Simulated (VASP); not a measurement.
# ZnAg (Pm-3m) in VASP: a series of runs, part 2 of 2

VASP 6.6.1. Earlier steps stand in the parts before.

### Step 3. Single point, PBEsol (13.77 Å³/atom)

This run uses another cell than the first one, of 13.77 Å³/atom.

Contents of INCAR:

```
PREC = Accurate ; ENCUT = 520
EDIFF = 1E-6 ; ISMEAR = 0
SIGMA = 0.1 ; LREAL = F
LASPH = T ; NELM = 80
ALGO = Normal ; ISIF = 2
LWAVE = F ; LCHARG = F
GGA = PS ; NBANDS = 18
```

Contents of KPOINTS:

```
Automatic mesh
0
Gamma
  14 14 14
```

Contents of POSCAR:

```
ZnAg
1.0
    3.0199311403      0.0000000000      0.0000000000
    0.0000000000      3.0199311403      0.0000000000
    0.0000000000      0.0000000000      3.0199311403
Zn Ag
1 1
Direct
    0.5000000000      0.5000000000      0.5000000000
    0.0000000000      0.0000000000      0.0000000000
```

Potentials or basis: VASP PAW PBE potentials, release 64 (Zn, Ag).

Launch:

```sh
$ cat potpaw_PBE.64/Zn/POTCAR potpaw_PBE.64/Ag/POTCAR > POTCAR
$ mpirun -np 1 vasp_std > vasp.out
```

It took 15 s on 1 thread of Intel Xeon Platinum 8488C (Sapphire Rapids), shared host; peak memory 0.18 GiB.

Results (log left out):

```yaml
Free_energy: -4.9105 eV
Pressure: 14.3 GPa
Band_gap_on_the_k_mesh: zero (an odd number of electrons rules out a gap without spin polarisation)
```

Levels at points of the mesh, in eV from the Fermi level:
| k point | band 10 | band 11 | band 12 | band 13 | band 14 | band 15 |
| --- | --- | --- | --- | --- | --- | --- |
| (0.00, 0.00, 0.00) | -4.61 | -4.61 | 5.55 | 5.55 | 5.55 | 11.94 |
| (0.50, 0.00, 0.00) | -5.62 | -4.84 | -2.76 | 11.28 | 11.56 | 11.56 |
| (0.50, 0.50, 0.00) | -4.21 | -2.17 | -2.17 | 2.04 | 2.68 | 11.61 |
| (0.50, 0.50, 0.50) | -4.17 | 2.13 | 4.26 | 4.26 | 4.26 | 5.20 |

Caveat: the cell stands under pressure; the PAW data sets were made with another functional, which shifts forces and pressure a little.

### Step 4. Single point, PBEsol (14.22 Å³/atom)

This run uses another cell than the first one, of 14.22 Å³/atom.

Contents of INCAR:

```
SYSTEM = ZnAg
PREC = Accurate
ENCUT = 520
EDIFF = 1E-6
ISMEAR = 0
SIGMA = 0.1
LREAL = .False.
LASPH = .True.
NELM = 80
ALGO = Normal
ISIF = 2
LWAVE = .False.
LCHARG = .False.
GGA = PS
NBANDS = 18
```

Contents of KPOINTS:

```
Automatic mesh
0
Gamma
  14 14 14
  0 0 0
```

Contents of POSCAR:

```
ZnAg
1.0
    3.0527590507      0.0000000000      0.0000000000
    0.0000000000      3.0527590507      0.0000000000
    0.0000000000      0.0000000000      3.0527590507
Zn Ag
1 1
Direct
    0.5000000000      0.5000000000      0.5000000000
    0.0000000000      0.0000000000      0.0000000000
```

Potentials or basis: VASP PAW PBE potentials, release 64 (Zn, Ag).

Launch:

```sh
$ cat potpaw_PBE.64/Zn/POTCAR potpaw_PBE.64/Ag/POTCAR > POTCAR
$ mpirun -np 1 vasp_std > vasp.out
```

OUTCAR:

```text
SYSTEM = ZnAg
   PREC = Accurate
   ENCUT = 520
   EDIFF = 1E-6
   ISMEAR = 0
   LREAL = .False.
   LASPH = .True.
   NELM = 80
   ISIF = 2
   GGA = PS

 ion  position               nearest neighbor table
   1  0.500  0.500  0.500-   2 2.64   2 2.64   2 2.64   2 2.64   2 2.64   2 2.64   2 2.64   2 2.64

   2  0.000  0.000  0.000-   1 2.64   1 2.64   1 2.64   1 2.64   1 2.64   1 2.64   1 2.64   1 2.64

  LATTYP: Found a simple cubic cell.
 ALAT       =     3.0527590507

  Lattice vectors:

 A1 = (   3.0527590507,   0.0000000000,   0.0000000000)
 A2 = (   0.0000000000,   3.0527590507,   0.0000000000)
 A3 = (   0.0000000000,   0.0000000000,   3.0527590507)

Analysis of symmetry for initial positions (statically):
=====================================================================
 Subroutine PRICEL returns:
 Original cell was already a primitive cell.

 Routine SETGRP: Setting up the symmetry group for a
 simple cubic supercell.

 Subroutine GETGRP returns: Found 48 space group operations
 (whereof 48 operations were pure point group operations)
 out of a pool of 48 trial point group operations.

[... 157 lines left out ...]
  ext. energy  EPLUGINS =         0.00000000
  ---------------------------------------------------
  free energy    TOTEN  =        -4.97550843 eV

  energy without entropy =       -4.97420366  energy(sigma->0) =       -4.97485605

 E-fermi :   7.3945     XC(G=0): -12.8187

 val. band max:        7.2488757190   @ k =   0.5000   0.5000   0.2143
 cond. band min:       7.4178989239   @ k =   0.4286   0.3571   0.2143
 fundamental gap:      0.1690232049
 Fermi energy:         7.3944616302

 k-point     1 :       0.0000    0.0000    0.0000
  band No.  band energies     occupation
      1      -2.9620      2.00000
      2      -1.0074      2.00000
      3      -1.0074      2.00000
      4      -0.1948      2.00000
      5      -0.1948      2.00000
      6      -0.1948      2.00000
[... 481 lines left out ...]
      5      -0.1717      2.00000
      6       0.3315      2.00000
[... 10 lines left out ...]
     17      22.6479      0.00000
     18      22.9589      0.00000

 [... further k-points ...]
[... 5 lines left out ...]
  --------------------------------------------------------------------------------------
  -------------------------------------------------------------------------------------
  Total        1.5444171      1.5444171      1.5444171     -0.0000000      0.0000000      0.0000000
  in kB       86.9756331     86.9756331     86.9756331     -0.0000000      0.0000000      0.0000000
  external PRESSURE =      86.9756331 kB  Pullay stress =       0.0000000 kB

 VOLUME and BASIS-vectors are now :
 -----------------------------------------------------------------------------
  energy-cutoff  :      520.00
  volume of cell :       28.45
      direct lattice vectors                 reciprocal lattice vectors
     3.052759051  0.000000000  0.000000000     0.327572528  0.000000000  0.000000000
     0.000000000  3.052759051  0.000000000     0.000000000  0.327572528  0.000000000
     0.000000000  0.000000000  3.052759051     0.000000000  0.000000000  0.327572528

 POSITION                                       TOTAL-FORCE (eV/Angst)
 -----------------------------------------------------------------------------------
      1.52638      1.52638      1.52638         0.000000      0.000000      0.000000
      0.00000      0.00000      0.00000         0.000000      0.000000      0.000000
 -----------------------------------------------------------------------------------
    total drift:                                0.000000      0.000000     -0.000000

  FREE ENERGIE OF THE ION-ELECTRON SYSTEM (eV)
  ---------------------------------------------------
  free  energy   TOTEN  =        -4.9755084327 eV

  energy  without entropy=       -4.9742036619  energy(sigma->0) =       -4.97485605
```

stdout:

```text
POSCAR found type information on POSCAR ZnAg
 POSCAR found :  2 types and       2 ions
 scaLAPACK will be used
 -----------------------------------------------------------------------------
|                                                                             |
|                                                                             |
|     You enforced a specific xc type in the INCAR file but a different       |
|     I HOPE YOU KNOW WHAT YOU ARE DOING!                                     |
|                                                                             |
 -----------------------------------------------------------------------------

 LDA part: xc-table for (Slater+PW92), standard interpolation
 POSCAR, INCAR and KPOINTS ok, starting setup
 FFT: planning ... GRIDC
 FFT: planning ... GRID_SOFT
 FFT: planning ... GRID
 WAVECAR not read
 entering main loop
```

Wall time 16 s (1 thread of Intel Xeon Platinum 8488C (Sapphire Rapids), shared host); peak memory 0.18 GiB.

What came out:

```yaml
Free_energy: -4.9755 eV
Pressure: 8.7 GPa
Band_gap_on_the_k_mesh: zero (an odd number of electrons rules out a gap without spin polarisation)
```

Caveat: the cell stands under pressure; the PAW data sets were made with another functional, which shifts forces and pressure a little.

### Step 5. Single point, PBEsol (14.68 Å³/atom)

This run uses another cell than the first one, of 14.68 Å³/atom.

Contents of INCAR:

```
SYSTEM = ZnAg
PREC = Accurate
ENCUT = 520
EDIFF = 1E-7
ISMEAR = 0
SIGMA = 0.1
LREAL = .FALSE.
LASPH = .TRUE.
NELM = 60
ALGO = Normal
ISIF = 2
LWAVE = .FALSE.
LCHARG = .FALSE.
GGA = PS
NBANDS = 18
```

Contents of KPOINTS:

```
Automatic mesh
0
G
  14 14 14
  0 0 0
```

Contents of POSCAR:

```
ZnAg
1.0
    3.0848957181      0.0000000000      0.0000000000
    0.0000000000      3.0848957181      0.0000000000
    0.0000000000      0.0000000000      3.0848957181
Zn Ag
1 1
Direct
    0.5000000000      0.5000000000      0.5000000000
    0.0000000000      0.0000000000      0.0000000000
```

Launch:

```sh
$ cat potpaw_PBE.64/Zn/POTCAR potpaw_PBE.64/Ag/POTCAR > POTCAR
$ mpirun -np 1 vasp_std > vasp.out
```

Run time: 19 s. Hardware: 1 thread of Intel Xeon Platinum 8488C (Sapphire Rapids), shared host; peak memory 0.19 GiB.

It converged, with:

| Quantity | Value |
| --- | --- |
| Free energy | -5.0113 eV |
| Pressure | 4.0 GPa |
| Band gap on the k mesh | zero (an odd number of electrons rules out a gap without spin polarisation) |

Levels at points of the mesh, in eV from the Fermi level:
```tsv
k point	band 8	band 9	band 10	band 11	band 12	band 13	band 14	band 15	band 16	band 17
(0.00, 0.00, 0.00)	-5.71	-4.48	-4.48	-4.48	5.42	5.42	5.42	11.18	11.50	11.50
(0.50, 0.00, 0.00)	-5.43	-5.42	-5.42	-4.66	-2.71	11.00	11.00	11.09	11.83	11.83
(0.50, 0.50, 0.00)	-4.67	-4.67	-4.10	-1.92	-1.92	1.71	2.42	11.18	13.52	13.52
(0.50, 0.50, 0.50)	-6.65	-4.06	-4.06	1.89	4.15	4.15	4.15	4.94	4.94	4.94
```

Caveat: the cell stands under pressure; the PAW data sets were made with another functional, which shifts forces and pressure a little.

### Step 6. Single point, PBEsol (15.59 Å³/atom)

This run uses another cell than the first one, of 15.59 Å³/atom.

Contents of INCAR:

```
PREC     = Accurate       # precision mode
ENCUT    = 520            # plane-wave cutoff, eV
EDIFF    = 1E-7           # SCF threshold, eV
ISMEAR   = 0              # smearing method
SIGMA    = 0.1            # smearing width, eV
LREAL    = False          # projectors in reciprocal space
LASPH    = True           # aspherical terms in the spheres
NELM     = 60             # most SCF steps
ALGO     = Fast           # electronic algorithm
ISIF     = 2              # what is computed and relaxed
LWAVE    = False          # write WAVECAR
LCHARG   = False          # write CHGCAR
GGA      = PS             # functional
NBANDS   = 18             # bands
```

Contents of KPOINTS:

```
Automatic mesh
0
Gamma
  14 14 14
```

Contents of POSCAR:

```
ZnAg
1.0
    3.1472336390      0.0000000000      0.0000000000
    0.0000000000      3.1472336390      0.0000000000
    0.0000000000      0.0000000000      3.1472336390
Zn Ag
1 1
Direct
    0.5000000000      0.5000000000      0.5000000000
    0.0000000000      0.0000000000      0.0000000000
```

Potentials or basis: VASP PAW PBE potentials, release 64 (Zn, Ag).

Launch:

```sh
$ cat potpaw_PBE.64/Zn/POTCAR potpaw_PBE.64/Ag/POTCAR > POTCAR
$ mpirun -np 1 vasp_std > vasp.out
```

It took 27 s on 1 thread of Intel Xeon Platinum 8488C (Sapphire Rapids), shared host; peak memory 0.19 GiB.

The run converged. Its results:

| Quantity | Value |
| --- | --- |
| Free energy | -5.0151 eV |
| Pressure | -3.0 GPa |
| Band gap on the k mesh | zero (an odd number of electrons rules out a gap without spin polarisation) |

Levels at points of the mesh, in eV from the Fermi level:
| k point | band 9 | band 10 | band 11 | band 12 | band 13 | band 14 | band 15 | band 16 |
| --- | --- | --- | --- | --- | --- | --- | --- | --- |
| (0.00, 0.00, 0.00) | -4.36 | -4.36 | -4.36 | 5.29 | 5.29 | 5.29 | 10.34 | 11.10 |
| (0.50, 0.00, 0.00) | -5.19 | -5.19 | -4.50 | -2.66 | 10.51 | 10.51 | 10.91 | 11.42 |
| (0.50, 0.50, 0.00) | -4.55 | -4.00 | -1.70 | -1.70 | 1.41 | 2.19 | 10.78 | 13.22 |
| (0.50, 0.50, 0.50) | -3.97 | -3.97 | 1.66 | 4.06 | 4.06 | 4.06 | 4.71 | 4.71 |

Caveat: the cell stands under tension; the PAW data sets were made with another functional, which shifts forces and pressure a little.

### Step 7. The runs side by side

| cell | gap on the mesh (eV) | pressure (GPa) |
| --- | --- | --- |
| a = 2.986 Å, 2 atoms | none | 21.2 |
| a = 3.020 Å, 2 atoms | none | 14.3 |
| a = 3.053 Å, 2 atoms | none | 8.7 |
| a = 3.085 Å, 2 atoms | none | 4.0 |
| a = 3.147 Å, 2 atoms | none | -3.0 |

Alike in all rows: task single point; level PBEsol; potentials or basis VASP PAW PBE potentials, release 64 (Zn, Ag); no spin polarisation; k mesh 14 × 14 × 14; cutoff (eV) 520; smearing gaussian 0.1 eV.

Caveats: the PAW data sets were made with another functional, which shifts forces and pressure a little; the cell stands under pressure (at least some runs); the cell stands under tension (at least some runs).

Total energies depend on the potentials used, so only differences within one code and one set of settings carry meaning.

The gap in the log of VASP goes by the Fermi energy; the results here count the filled bands.